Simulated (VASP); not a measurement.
# Mg24H47 (a cell with a defect) in VASP: single point with HSE06

Aim: the single point of Mg24H47 (a cell with a defect) with HSE06.

Everything below comes from runs of VASP 6.6.1. Logs are shortened: lines on timing, memory, paths and dates and some standing lists are left out, and cuts for length are marked.

**1. The cell of the first run**

The cell holds a defect, 71 atoms: a = 8.954 Å, b = 8.954 Å, c = 9.023 Å, α = 90.00°, β = 90.00°, γ = 90.00°.

**2. Single point, HSE06, collinear spin**

Input file POSCAR:

```
Mg24H47
1.0
    8.9538920200      0.0000000000      0.0000000000
    0.0000000000      8.9538920200      0.0000000000
    0.0000000000      0.0000000000      9.0228971400
Mg H
24 47
Direct
    0.2478285922      0.2503528566      0.1663701111
    0.0058800070     -0.0070291315      0.0000607406
    0.2484840612      0.2529584134      0.5000567537
   -0.0053076146      0.0061118452      0.3309783735
    0.2478254306      0.2503600975      0.8337524060
   -0.0053075411      0.0061109736      0.6691413160
    0.2543119314      0.7463733548      0.1689019719
   -0.0003346011      0.5015244553      0.0000543290
    0.2243400992      0.7695147514      0.5000555827
   -0.0027099980      0.4999307297      0.3337224337
    0.2543070653      0.7463703549      0.8312140058
   -0.0027128432      0.4999312274      0.6663902235
    0.7547686795      0.2454919652      0.1639432831
    0.4986970170      0.0010092889      0.0000610200
    0.7504692221      0.2490857590      0.5000599982
    0.4992644112      0.0020105333      0.3338941230
    0.7547631787      0.2454899683      0.8361757902
    0.4992583206      0.0020178018      0.6662252438
    0.7482289273      0.7512549002      0.1661782457
    0.4959059264      0.5015702771      0.0000549484
    0.7493908025      0.7541571226      0.5000521823
    0.5198408805      0.4788738446      0.3164566381
    0.7482298579      0.7512576443      0.8339246556
    0.5198327982      0.4788670690      0.6836502829
    0.3348284128      0.3591195478      0.0000629379
    0.4108318694      0.1091295234      0.1673636251
    0.1628435966      0.1395454616      0.0000604392
    0.0854751172      0.3917934998      0.1681934323
    0.3372829923      0.3673399004      0.3345481270
    0.4169554364      0.1188192212      0.5000652434
    0.1626787554      0.1431498921      0.3344684567
    0.0803833696      0.3883118235      0.5000530498
    0.3372609035      0.3673578532      0.6655604935
    0.4108420721      0.1091536184      0.8327544190
    0.1626663712      0.1431647435      0.6656520572
    0.0854742559      0.3917970301      0.8319230704
    0.3389777158      0.8551031764      0.0000555314
    0.4168414771      0.6042307802      0.1716194984
    0.1674065629      0.6382023384      0.0000555965
    0.0896992896      0.8876749370      0.1721602942
    0.3393716528      0.8550906751      0.3407808046
    0.1696891120      0.6345969606      0.3416120915
    0.0714673966      0.9008328929      0.5000624176
    0.3393635967      0.8551003784      0.6593419095
    0.4168297130      0.6042188351      0.8284867896
    0.1696961866      0.6345875416      0.6584959708
    0.0896962131      0.8876742281      0.8279556634
    0.8379594848      0.3599427315      0.0000602319
    0.9170222750      0.1095736208      0.1638927475
    0.6661595314      0.1360166152      0.0000592365
    0.5889262528      0.3792029109      0.1525418724
    0.8269743246      0.3650457336      0.3332702696
    0.9112902843      0.1121151798      0.5000594289
    0.6609399877      0.1453111950      0.3333944345
    0.5821282992      0.3996689473      0.5000540336
    0.8269720349      0.3650478611      0.6668538601
    0.9170108340      0.1095648223      0.8362256236
    0.6609323963      0.1453195120      0.6667211582
    0.5888902961      0.3791770779      0.8475637698
    0.8390579890      0.8578018840      0.0000520257
    0.9120315442      0.6105892544      0.1677109367
    0.6601901884      0.6416437752      0.0000488387
    0.5848544588      0.8912213929      0.1677156384
    0.8330113681      0.8620156927      0.3322971073
    0.9143794396      0.6157974039      0.5000566784
    0.6550996071      0.6416286509      0.3363913346
    0.5842872020      0.8918433205      0.5000620217
    0.8330206779      0.8620025185      0.6678051810
    0.9120233683      0.6105817987      0.8323993758
    0.6551066728      0.6416039846      0.6637118722
    0.5848555623      0.8912217808      0.8324030837
```

Input file INCAR.step1:

```
PREC = Accurate
ENCUT = 520
EDIFF = 1E-5
ISMEAR = -1
SIGMA = 0.01
LREAL = Auto
LASPH = True
NELM = 150
ALGO = Normal
ISIF = 2
LWAVE = True
LCHARG = False
ISPIN = 2
MAGMOM = 0 0 0 0 0 0 0 0 0.01 0 0 0 0 0 0 0 0 0 0 0 0 0.01 0 0.01 0 0 0 0 0 0.01 0 0 0 0 0 0 0 0 0 0 0 0 0 0 0 0 0 0 0 0 0 0 0 0 0.01 0 0 0 0 0 0 0 0 0 0.01 0.01 0 0 0 0.01 0
LORBIT = 11
NUPDOWN = 1.0
NBANDS = 92
GGA = PE
LUSENCCL = False
```

Input file INCAR.step2:

```
PREC = Accurate
ENCUT = 520
EDIFF = 1E-6
ISMEAR = -1
SIGMA = 0.01
LREAL = Auto
LASPH = True
NELM = 150
ALGO = Normal
ISIF = 2
LWAVE = False
LCHARG = False
ISPIN = 2
MAGMOM = 0 0 0 0 0 0 0 0 0.01 0 0 0 0 0 0 0 0 0 0 0 0 0.01 0 0.01 0 0 0 0 0 0.01 0 0 0 0 0 0 0 0 0 0 0 0 0 0 0 0 0 0 0 0 0 0 0 0 0.01 0 0 0 0 0 0 0 0 0 0.01 0.01 0 0 0 0.01 0
LORBIT = 11
NUPDOWN = 1.0
GGA = PE
LHFCALC = True
HFSCREEN = 0.2079
PRECFOCK = Fast
NBANDS = 92
ISTART = 1
LUSENCCL = False
```

Input file KPOINTS:

```
regular mesh
0
Gamma
  1 1 1
```

Potentials or basis: VASP PAW PBE potentials, release 64 (Mg, H).

The run is started by

```bash
> cat potpaw_PBE.64/Mg/POTCAR potpaw_PBE.64/H/POTCAR > POTCAR
> cp INCAR.step1 INCAR
> mpirun -np 1 vasp_gam > vasp.out
> cp INCAR.step2 INCAR
> mpirun -np 1 vasp_gam > vasp.out
```

OUTCAR:

```text
PREC = Accurate
   ENCUT = 520
   EDIFF = 1E-6
   ISMEAR = -1
   LREAL = Auto
   LASPH = True
   NELM = 150
   ISIF = 2
   ISPIN = 2
   LORBIT = 11
   NUPDOWN = 1.0
   GGA = PE
   LHFCALC = True
   HFSCREEN = 0.2079
   PRECFOCK = Fast
   ISTART = 1

 ion  position               nearest neighbor table
   1  0.248  0.250  0.166-  28 1.93  26 1.93  31 1.95  25 1.95  27 1.95  29 2.01   5 3.00   3 3.01
                            22 3.46   4 3.48  20 3.50   8 3.50   2 3.50  14 3.50  16 3.51  10 3.51
   2  0.006  0.993  0.000-  60 1.92  27 1.92  40 1.97  47 1.97  49 1.98  57 1.98   4 2.99   6 2.99
                             7 3.48  11 3.48  19 3.50  23 3.50   1 3.50   5 3.50  13 3.51  17 3.51
   3  0.248  0.253  0.500-  30 1.93  32 1.93  31 1.95  35 1.95  33 1.98  29 1.98   1 3.01   5 3.01
                            10 3.49  12 3.49  18 3.51  16 3.51   4 3.52   6 3.52  24 3.57  22 3.57
   4  0.995  0.006  0.331-  49 1.90  43 1.92  64 1.94  31 1.94  53 1.95  40 1.98   2 2.99   6 3.05
                             9 3.32  13 3.39  15 3.44   1 3.48  21 3.50  19 3.51   3 3.52   7 3.60
   5  0.248  0.250  0.834-  36 1.93  34 1.93  35 1.95  25 1.95  27 1.95  33 2.01   1 3.00   3 3.01
                            24 3.46   6 3.48  20 3.50   8 3.50   2 3.50  14 3.50  18 3.51  12 3.51
   6  0.995  0.006  0.669-  57 1.90  43 1.92  68 1.94  35 1.94  53 1.95  47 1.98   2 2.99   4 3.05
                             9 3.32  17 3.39  15 3.44   5 3.48  21 3.50  23 3.51   3 3.52  11 3.60
   7  0.254  0.746  0.169-  38 1.93  40 1.94  37 1.96  39 1.97  41 1.98  42 2.00   9 3.01  11 3.05
                            20 3.44   2 3.48  16 3.50  14 3.51   8 3.51  10 3.52   4 3.60  22 3.63
   8  1.000  0.502  0.000-  48 1.92  39 1.94  36 1.96  28 1.96  69 1.96  61 1.96  12 3.01  10 3.01
                             5 3.50   1 3.50  13 3.50  17 3.50  19 3.51  23 3.51  11 3.51   7 3.51
   9  0.224  0.770  0.500-  43 1.80  41 1.93  44 1.93  42 1.93  46 1.93   7 3.01  11 3.01   4 3.32
                             6 3.32  10 3.49  12 3.49  16 3.56  18 3.56
  10  0.997  0.500  0.334-  52 1.95  28 1.95  32 1.95  61 1.95  42 1.96  65 1.97  12 3.00   8 3.01
                            15 3.49   3 3.49   9 3.49  13 3.50   1 3.51  19 3.51  21 3.52   7 3.52
  11  0.254  0.746  0.831-  45 1.93  47 1.94  37 1.96  39 1.97  44 1.98  46 2.00   9 3.01   7 3.05
                            20 3.44   2 3.48  18 3.50  14 3.51   8 3.51  12 3.52   6 3.60  24 3.63
  12  0.997  0.500  0.666-  56 1.95  36 1.95  32 1.95  69 1.95  46 1.96  65 1.97  10 3.00   8 3.01
                            15 3.49   3 3.49   9 3.49  17 3.50   5 3.51  23 3.51  21 3.52  11 3.52
  13  0.755  0.245  0.164-  49 1.90  51 1.91  50 1.94  48 1.95  54 1.96  52 1.97  17 2.96  15 3.03
                            22 3.27   4 3.39  14 3.50   8 3.50  10 3.50  16 3.51   2 3.51  20 3.58
  14  0.499  0.001  0.000-  50 1.93  37 1.94  26 1.96  34 1.96  63 1.96  71 1.96  16 3.01  18 3.01
                            17 3.50  13 3.50  19 3.50  23 3.50   1 3.50   5 3.50   7 3.51  11 3.51
  15  0.750  0.249  0.500-  53 1.89  58 1.94  54 1.94  52 1.95  56 1.95  55 2.02  17 3.03  13 3.03
                            24 3.35  22 3.35   4 3.44   6 3.44  12 3.49  10 3.49  18 3.49  16 3.49
  16  0.499  0.002  0.334-  54 1.93  41 1.95  67 1.95  26 1.95  63 1.95  30 1.97  18 3.00  14 3.01
                            21 3.49  15 3.49   7 3.50   1 3.51  19 3.51  13 3.51   3 3.51   9 3.56
  17  0.755  0.245  0.836-  57 1.90  59 1.91  50 1.94  48 1.95  58 1.96  56 1.97  13 2.96  15 3.03
                            24 3.27   6 3.39  14 3.50   8 3.50  12 3.50  18 3.51   2 3.51  20 3.58
  18  0.499  0.002  0.666-  58 1.93  44 1.95  67 1.95  34 1.95  71 1.95  30 1.97  16 3.00  14 3.01
                            21 3.49  15 3.49  11 3.50   5 3.51  23 3.51  17 3.51   3 3.51   9 3.56
  19  0.748  0.751  0.166-  63 1.93  61 1.93  64 1.95  60 1.95  62 1.96  66 2.00  23 3.00  21 3.01
                            22 3.46  14 3.50   2 3.50   4 3.51  16 3.51   8 3.51  10 3.51  20 3.51
  20  0.496  0.502  0.000-  25 1.93  62 1.93  38 1.93  45 1.93  51 1.95  59 1.95  22 2.87  24 2.87
                            11 3.44   7 3.44   5 3.50   1 3.50  19 3.51  23 3.51  17 3.58  13 3.58
  21  0.749  0.754  0.500-  67 1.92  65 1.93  68 1.95  64 1.95  66 1.98  70 1.98  23 3.01  19 3.01
                            16 3.49  18 3.49   4 3.50   6 3.50  10 3.52  12 3.52  22 3.61  24 3.61
  22  0.520  0.479  0.316-  51 1.83  55 1.89  66 1.90  29 1.92  38 1.95  20 2.87  13 3.27  24 3.31
                            15 3.35   1 3.46  19 3.46   3 3.57  21 3.61   7 3.63
  23  0.748  0.751  0.834-  71 1.93  69 1.93  68 1.95  60 1.95  62 1.96  70 2.00  19 3.00  21 3.01
                            24 3.46  14 3.50   2 3.50   6 3.51  18 3.51   8 3.51  12 3.51  20 3.51
  24  0.520  0.479  0.684-  59 1.83  55 1.89  70 1.90  33 1.92  45 1.95  20 2.87  17 3.27  22 3.31
                            15 3.35   5 3.46  23 3.46   3 3.57  21 3.61  11 3.63
  25  0.335  0.359  0.000-  20 1.93   1 1.95   5 1.95
  26  0.411  0.109  0.167-   1 1.93  16 1.95  14 1.96
  27  0.163  0.140  0.000-   2 1.92   1 1.95   5 1.95
  28  0.085  0.392  0.168-   1 1.93  10 1.95   8 1.96
[... 350 lines left out ...]
 maximum number of plane-waves:      9751
 NGX is ok and might be reduce to    70
  NGX = 36; NGY = 36; NGZ = 36

 number of electron      94.9999997 magnetization       1.0000000

 Free energy of the ion-electron system (eV)
  ---------------------------------------------------
  ext. energy  EPLUGINS =         0.00000000
  ---------------------------------------------------
  free energy    TOTEN  =      -233.16355415 eV

  energy without entropy =     -233.16355415  energy(sigma->0) =     -233.16355415

 E-fermi :  -1.2883     XC(G=0):  -7.0774

 val. band max:        2.8656701166   @ k =   0.0000   0.0000   0.0000
 cond. band min:       4.0817040887   @ k =   0.0000   0.0000   0.0000
 fundamental gap:      1.2160339722
 Fermi energy:         3.1462941559

 spin component 1

 k-point     1 :       0.0000    0.0000    0.0000
  band No.  band energies     occupation
      1      -8.4574      1.00000
      2      -6.8083      1.00000
      3      -6.6756      1.00000
      4      -6.6527      1.00000
      5      -6.5940      1.00000
      6      -6.5811      1.00000
[... 51 lines left out ...]
     58       5.1173      0.00000
     59       5.1386      0.00000
 Fermi energy:        -1.2883461324

 spin component 2

 k-point     1 :       0.0000    0.0000    0.0000
  band No.  band energies     occupation
      1      -8.4287      1.00000
      2      -6.7934      1.00000
      3      -6.6462      1.00000
      4      -6.6287      1.00000
      5      -6.5782      1.00000
      6      -6.5598      1.00000
[... 51 lines left out ...]
     58       5.1499      0.00000
     59       5.1505      0.00000
 [bands above 59 left out]

------------------------ aborting loop because EDIFF is reached ----------------------------------------

  FORCE on cell =-STRESS in cart. coord.  units (eV):
  Direction    XX          YY          ZZ          XY          YZ          ZX
  --------------------------------------------------------------------------------------
  -------------------------------------------------------------------------------------
  Total        2.9674354     -1.3850181     -2.1607618     -1.2327803     -0.0002200     -0.0016165
  in kB        6.5723721     -3.0675829     -4.7857252     -2.7304019     -0.0004873     -0.0035802
  external PRESSURE =      -0.4269786 kB  Pullay stress =       0.0000000 kB

 VOLUME and BASIS-vectors are now :
 -----------------------------------------------------------------------------
  energy-cutoff  :      520.00
  volume of cell :      723.39
      direct lattice vectors                 reciprocal lattice vectors
     8.953892020  0.000000000  0.000000000     0.111683277  0.000000000  0.000000000
     0.000000000  8.953892020  0.000000000     0.000000000  0.111683277  0.000000000
     0.000000000  0.000000000  9.022897140     0.000000000  0.000000000  0.110829148

 POSITION                                       TOTAL-FORCE (eV/Angst)
 -----------------------------------------------------------------------------------
      2.21903      2.24163      1.50114         0.102528      0.113201      0.145967
      0.05265      8.89095      0.00055         0.029651     -0.003428     -0.000199
      2.22490      2.26496      4.51196         0.219818      0.316384      0.000206
      8.90637      0.05472      2.98638         0.060845     -0.072449      0.049420
      2.21900      2.24170      7.52286         0.102586      0.113199     -0.146567
      8.90637      0.05472      6.03759         0.060863     -0.072391     -0.048949
[... 63 lines left out ...]
      5.86575      5.74485      5.98860         0.304598      0.208658      0.205960
      5.23673      7.97990      7.51069         0.031667      0.105629      0.044639
 -----------------------------------------------------------------------------------
    total drift:                                0.001896     -0.008793     -0.001016

  FREE ENERGIE OF THE ION-ELECTRON SYSTEM (eV)
  ---------------------------------------------------
  free  energy   TOTEN  =      -233.1635541499 eV

  energy  without entropy=     -233.1635541499  energy(sigma->0) =     -233.16355415

 total charge

# of ion       s       p       d       tot
------------------------------------------
    1        0.146   0.153   0.040   0.339
    2        0.145   0.152   0.040   0.336
    3        0.144   0.151   0.040   0.336
    4        0.147   0.156   0.042   0.345
    5        0.146   0.153   0.040   0.339
    6        0.147   0.156   0.042   0.345
[... 63 lines left out ...]
   70        0.570   0.002   0.000   0.572
   71        0.577   0.002   0.000   0.578
--------------------------------------------------
tot         30.617   3.770   0.970  35.357

 magnetization (x)

# of ion       s       p       d       tot
------------------------------------------
    1        0.002   0.002   0.000   0.004
    2        0.000   0.002   0.000   0.002
    3       -0.000   0.000   0.001   0.001
    4        0.002   0.000   0.000   0.002
    5        0.002   0.002   0.000   0.004
    6        0.002   0.000   0.000   0.002
[... 63 lines left out ...]
   70        0.001   0.001   0.000   0.001
   71       -0.000   0.000   0.000  -0.000
--------------------------------------------------
tot          0.074   0.064   0.014   0.152
```

It took 8.9 min on 1 × NVIDIA H100 80GB with 1 thread of Intel Xeon Platinum 8481C at 2.70GHz (Sapphire Rapids), shared host; peak memory 1.6 GiB.

What came out:

```
Free energy                                           : -233.1636 eV
Pressure                                              : 0.0 GPa
Largest force                                         : 1.257 eV/Å
Net moment                                            : 1.00 μB per cell
Site moments                                          : Mg +0.00, +0.01, +0.02 (each value once); H +0.00, -0.00 (each value once) μB
Valence electrons inside the program's atomic spheres : Mg 0.34, 0.33, 0.35 (each value once); H 0.58, 0.57, 0.60, 0.59 (each value once)
```

Forces on the atoms (eV/Å):
```
Mg   0.103  0.113  0.146
Mg   0.030 -0.003  0.000
Mg   0.220  0.316  0.000
Mg   0.061 -0.072  0.049
Mg   0.103  0.113 -0.147
Mg   0.061 -0.072 -0.049
Mg   0.090 -0.136  0.236
Mg   0.030  0.037  0.000
Mg   0.813 -0.818  0.000
Mg   0.140  0.144  0.048
Mg   0.090 -0.136 -0.236
Mg   0.141  0.144 -0.048
Mg  -0.032  0.027  0.002
Mg  -0.030 -0.053  0.000
Mg  -0.247  0.201  0.000
Mg  -0.083 -0.109  0.078
Mg  -0.032  0.027 -0.002
Mg  -0.083 -0.109 -0.077
Mg  -0.074 -0.109  0.145
Mg  -0.111  0.106  0.000
Mg  -0.306 -0.216  0.000
Mg  -0.566  0.554  0.976
Mg  -0.074 -0.109 -0.145
Mg  -0.566  0.555 -0.976
H   -0.016 -0.129  0.000
H    0.001 -0.071 -0.020
H   -0.032  0.061  0.000
H   -0.038  0.040 -0.048
H   -0.106 -0.398 -0.195
H   -0.056 -0.235  0.000
H   -0.110 -0.022 -0.001
H   -0.048  0.038  0.000
H   -0.106 -0.398  0.195
H    0.001 -0.072  0.020
H   -0.110 -0.023  0.001
H   -0.038  0.040  0.048
H   -0.009  0.006  0.000
H    0.005 -0.086 -0.217
H   -0.107  0.075  0.000
H   -0.056  0.154 -0.074
H   -0.086  0.119 -0.210
H   -0.241  0.200 -0.230
H   -0.003  0.092  0.000
H   -0.086  0.119  0.210
H    0.005 -0.086  0.217
H   -0.242  0.200  0.230
H   -0.056  0.154  0.074
H    0.011 -0.172  0.000
H   -0.033 -0.076 -0.038
H    0.038  0.081  0.000
H    0.058  0.081 -0.027
H    0.117 -0.111 -0.096
H   -0.075  0.020  0.000
H    0.044  0.005 -0.106
H    0.474 -0.495  0.000
H    0.117 -0.111  0.095
H   -0.033 -0.076  0.038
H    0.044  0.005  0.106
H    0.058  0.082  0.027
H   -0.002 -0.032  0.000
H   -0.005 -0.074 -0.023
H    0.091  0.063  0.000
H    0.032  0.106 -0.045
H    0.089  0.020 -0.013
H    0.001 -0.165  0.000
H    0.305  0.208 -0.206
H    0.108  0.210  0.000
H    0.089  0.020  0.013
H   -0.005 -0.074  0.023
H    0.305  0.209  0.206
H    0.032  0.106  0.045
```

Stress tensor (GPa, compression positive):
```
 0.66 -0.27  0.00
-0.27 -0.31  0.00
 0.00  0.00 -0.48
```

Caveat: the k points lie up to 0.70 Å⁻¹ apart; the PAW data sets were made with another functional, which shifts forces and pressure a little; the total moment is fixed, so each spin has its own Fermi level and the state may be an excited one.
